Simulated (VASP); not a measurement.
# NbB2 (P6/mmm) in VASP: further runs, part 2 of 2

VASP 6.6.1.

## 4. Relaxation of shape and atoms at fixed volume, r2SCAN (8.68 Å³/atom)

This run uses another cell than the first one, of 8.68 Å³/atom.

POSCAR

```
NbB2
1.0
    3.0409178980      0.0000000000      0.0000000000
   -1.5204589490      2.6335121505      0.0000000000
    0.0000000000      0.0000000000      3.2512364231
Nb B
1 2
Direct
    0.0000000000      0.0000000000      0.0000000000
    0.3333333333      0.6666666667      0.5000000000
    0.6666666667      0.3333333333      0.5000000000
```

INCAR.step1

```
SYSTEM = NbB2
ALGO = Normal
EDIFF = 1E-4
ENCUT = 600
GGA = PE
ISMEAR = 0
LASPH = .True.
LCHARG = .False.
LREAL = .False.
LWAVE = .True.
NELM = 100
PREC = Accurate
SIGMA = 0.1
```

INCAR.step2

```
SYSTEM = NbB2
ALGO = Normal
EDIFF = 1E-7
EDIFFG = -0.01
ENCUT = 600
IBRION = 2
ISIF = 4
ISMEAR = 0
ISTART = 1
LASPH = .True.
LCHARG = .False.
LMIXTAU = .True.
LREAL = .False.
LWAVE = .False.
METAGGA = R2SCAN
NELM = 100
NSW = 50
PREC = Accurate
SIGMA = 0.1
```

KPOINTS

```
k-points
0
Gamma
  15 15 12
  0 0 0
```

Potentials or basis: VASP PAW PBE potentials, release 64 (Nb_sv, B).

The run is started by

```sh
> cat potpaw_PBE.64/Nb_sv/POTCAR potpaw_PBE.64/B/POTCAR > POTCAR
> cp INCAR.step1 INCAR
> mpirun -np 1 vasp_std > vasp.out
> cp INCAR.step2 INCAR
> mpirun -np 1 vasp_std > vasp.out
```

OUTCAR:

```text
SYSTEM = NbB2
   EDIFF = 1E-7
   EDIFFG = -0.01
   ENCUT = 600
   IBRION = 2
   ISIF = 4
   ISMEAR = 0
   ISTART = 1
   LASPH = .True.
   LREAL = .False.
   METAGGA = R2SCAN
   NELM = 100
   NSW = 50
   PREC = Accurate

 ion  position               nearest neighbor table
   1  0.000  0.000  0.000-   2 2.39   3 2.39   2 2.39   3 2.39   3 2.39   3 2.39   2 2.39   2 2.39
                             3 2.39   3 2.39   2 2.39   2 2.39
   2  0.333  0.667  0.500-   3 1.76   3 1.76   3 1.76   1 2.39   1 2.39   1 2.39   1 2.39   1 2.39
                             1 2.39
   3  0.667  0.333  0.500-   2 1.76   2 1.76   2 1.76   1 2.39   1 2.39   1 2.39   1 2.39   1 2.39
                             1 2.39

  LATTYP: Found a hexagonal cell.
 ALAT       =     3.0409178980
 C/A-ratio  =     1.0691628423

  Lattice vectors:

 A1 = (   3.0409178980,   0.0000000000,   0.0000000000)
 A2 = (  -1.5204589490,   2.6335121505,   0.0000000000)
 A3 = (   0.0000000000,   0.0000000000,   3.2512364231)

Analysis of symmetry for initial positions (statically):
=====================================================================
 Subroutine PRICEL returns:
 Original cell was already a primitive cell.

 Routine SETGRP: Setting up the symmetry group for a
 hexagonal supercell.

 Subroutine GETGRP returns: Found 24 space group operations
 (whereof 24 operations were pure point group operations)
 out of a pool of 24 trial point group operations.

The static configuration has the point symmetry D_6h.

Analysis of symmetry for dynamics (positions and initial velocities):
=====================================================================
 Subroutine PRICEL returns:
 Original cell was already a primitive cell.

 Routine SETGRP: Setting up the symmetry group for a
 hexagonal supercell.

 Subroutine GETGRP returns: Found 24 space group operations
 (whereof 24 operations were pure point group operations)
 out of a pool of 24 trial point group operations.

[... 183 lines left out ...]

  energy  without entropy=      -41.6945960228  energy(sigma->0) =      -41.69645074

--------------------------------------- Ionic step        2  -------------------------------------------

 number of electron      19.0000000 magnetization

 Free energy of the ion-electron system (eV)
  ---------------------------------------------------
  ext. energy  EPLUGINS =         0.00000000
  ---------------------------------------------------
  free energy    TOTEN  =       -41.69854333 eV

  energy without entropy =      -41.69467616  energy(sigma->0) =      -41.69660975

 E-fermi :  13.5292     XC(G=0): -14.5167

 val. band max:       13.5286312304   @ k =   0.3333   0.0667   0.1667
 cond. band min:      13.5808741537   @ k =   0.2000   0.0000   0.3333
 fundamental gap:      0.0522429233
 Fermi energy:        13.5291624893

 k-point     1 :       0.0000    0.0000    0.0000
  band No.  band energies     occupation
      1     -44.0973      2.00000
      2     -19.5914      2.00000
      3     -19.0555      2.00000
      4     -19.0555      2.00000
      5      -2.1622      2.00000
      6       8.6695      2.00000
      7       8.6695      2.00000
      8       8.7690      2.00000
      9      10.0477      2.00000
     10      14.9711      0.00000
     11      14.9711      0.00000
     12      17.1212      0.00000
     13      17.1212      0.00000
[... 354 lines left out ...]
  band No.  band energies     occupation
      1     -43.9636      2.00000
      2     -19.9074      2.00000
      3     -19.4947      2.00000
      4     -19.4033      2.00000
      5       2.6632      2.00000
      6       3.0389      2.00000
      7       5.8035      2.00000
      8       8.2624      2.00000
      9      10.8675      2.00000
     10      11.5331      2.00000
     11      14.6433      0.00000
     12      15.9861      0.00000
     13      19.3343      0.00000

 [... further k-points ...]

------------------------ aborting loop because EDIFF is reached ----------------------------------------

  FORCE on cell =-STRESS in cart. coord.  units (eV):
  Direction    XX          YY          ZZ          XY          YZ          ZX
  --------------------------------------------------------------------------------------
  -------------------------------------------------------------------------------------
  Total        3.3276441      3.3276441      3.3084658      0.0000000      0.0000000      0.0000000
  in kB      204.7664877    204.7664877    203.5863534      0.0000000      0.0000000      0.0000000
  external PRESSURE =     204.3731096 kB  Pullay stress =       0.0000000 kB

 VOLUME and BASIS-vectors are now :
 -----------------------------------------------------------------------------
  energy-cutoff  :      600.00
  volume of cell :       26.04
      direct lattice vectors                 reciprocal lattice vectors
     3.044222037 -0.000000000 -0.000000000     0.328491151  0.189654454  0.000000000
    -1.522111018  2.636373619  0.000000000     0.000000000  0.379308909 -0.000000000
    -0.000000000  0.000000000  3.244182597     0.000000000 -0.000000000  0.308244055

 POSITION                                       TOTAL-FORCE (eV/Angst)
 -----------------------------------------------------------------------------------
      0.00000     -0.00000     -0.00000        -0.000000     -0.000000     -0.000000
     -0.00000      1.75758      1.62209         0.000000     -0.000000      0.000000
      1.52211      0.87879      1.62209        -0.000000      0.000000     -0.000000
 -----------------------------------------------------------------------------------
    total drift:                               -0.000000      0.000000     -0.000000

  FREE ENERGIE OF THE ION-ELECTRON SYSTEM (eV)
  ---------------------------------------------------
  free  energy   TOTEN  =       -41.6985433291 eV

  energy  without entropy=      -41.6946761613  energy(sigma->0) =      -41.69660975

 reached required accuracy - stopping structural energy minimisation
```

OUTCAR.step1:

```text
SYSTEM = NbB2
   EDIFF = 1E-4
   ENCUT = 600
   GGA = PE
   ISMEAR = 0
   LASPH = .True.
   LREAL = .False.
   NELM = 100
[... 610 lines left out ...]
      0.00000      0.00000      0.00000        -0.000000      0.000000      0.000000
     -0.00000      1.75567      1.62562         0.000000      0.000000      0.000000
      1.52046      0.87784      1.62562        -0.000000     -0.000000      0.000000
 -----------------------------------------------------------------------------------
    total drift:                               -0.000000      0.000000     -0.000000

  FREE ENERGIE OF THE ION-ELECTRON SYSTEM (eV)
  ---------------------------------------------------
  free  energy   TOTEN  =       -25.7144949512 eV

  energy  without entropy=      -25.7104718049  energy(sigma->0) =      -25.71248338
```

Wall time 2.3 min (1 thread of Intel Xeon 6975P-C (Granite Rapids), shared host); peak memory 0.22 GiB.

Results:

```
Free energy               : -41.6985 eV
Energy gained by relaxing : 0.1 meV/atom
Ionic steps               : 2
Pressure after relaxing   : 20.4 GPa
Band gap on the k mesh    : zero (an odd number of electrons rules out a gap without spin polarisation)
```

Step by step:
```csv
step,energy change (eV),largest force (eV/Å),pressure (GPa),volume (Å³)
1,0.0000,0.0000,20.51,26.04
2,-0.0002,0.0000,20.44,26.04
```

Final structure:
```cif
data_structure
_symmetry_space_group_name_H-M 'P 1'
_symmetry_Int_Tables_number 1
_cell_length_a 3.0442
_cell_length_b 3.0442
_cell_length_c 3.2442
_cell_angle_alpha 90.000
_cell_angle_beta 90.000
_cell_angle_gamma 120.000
_cell_volume 26.04
loop_
_atom_site_label
_atom_site_type_symbol
_atom_site_fract_x
_atom_site_fract_y
_atom_site_fract_z
_atom_site_occupancy
Nb1 Nb 0.00000 0.00000 0.00000 1
B1 B 0.33333 0.66667 0.50000 1
B2 B 0.66667 0.33333 0.50000 1
```

Caveat: the PAW data sets were made with another functional, which shifts forces and pressure a little; an odd number of electrons without spin polarisation forces a metal; a magnetic or distorted state may lie lower.

## 5. Summary

```csv
task,cell,cutoff (eV),gap on the mesh (eV),pressure (GPa)
single point,"a = 3.129, b = 3.129, c = 3.366 Å, angles 90.0, 90.0, 120.0°, 3 atoms",520,none,-8.4
single point,"a = 3.155, b = 3.155, c = 3.406 Å, angles 90.0, 90.0, 120.0°, 3 atoms",520,none,-15.4
relaxation of shape and atoms at fixed volume,"relaxed from a = 3.041, b = 3.041, c = 3.251 Å, angles 90.0, 90.0, 120.0°, 3 atoms",600,none,20.4
```

Alike in all rows: level r2SCAN; potentials or basis VASP PAW PBE potentials, release 64 (Nb_sv, B); no spin polarisation; k mesh 15 × 15 × 12; smearing gaussian 0.1 eV.

Caveats: the PAW data sets were made with another functional, which shifts forces and pressure a little; an odd number of electrons without spin polarisation forces a metal; a magnetic or distorted state may lie lower; the cell stands under tension (at least some runs).

Total energies depend on the potentials used, so only differences within one code and one set of settings carry meaning.

The gap in the log of VASP goes by the Fermi energy; the results here count the filled bands.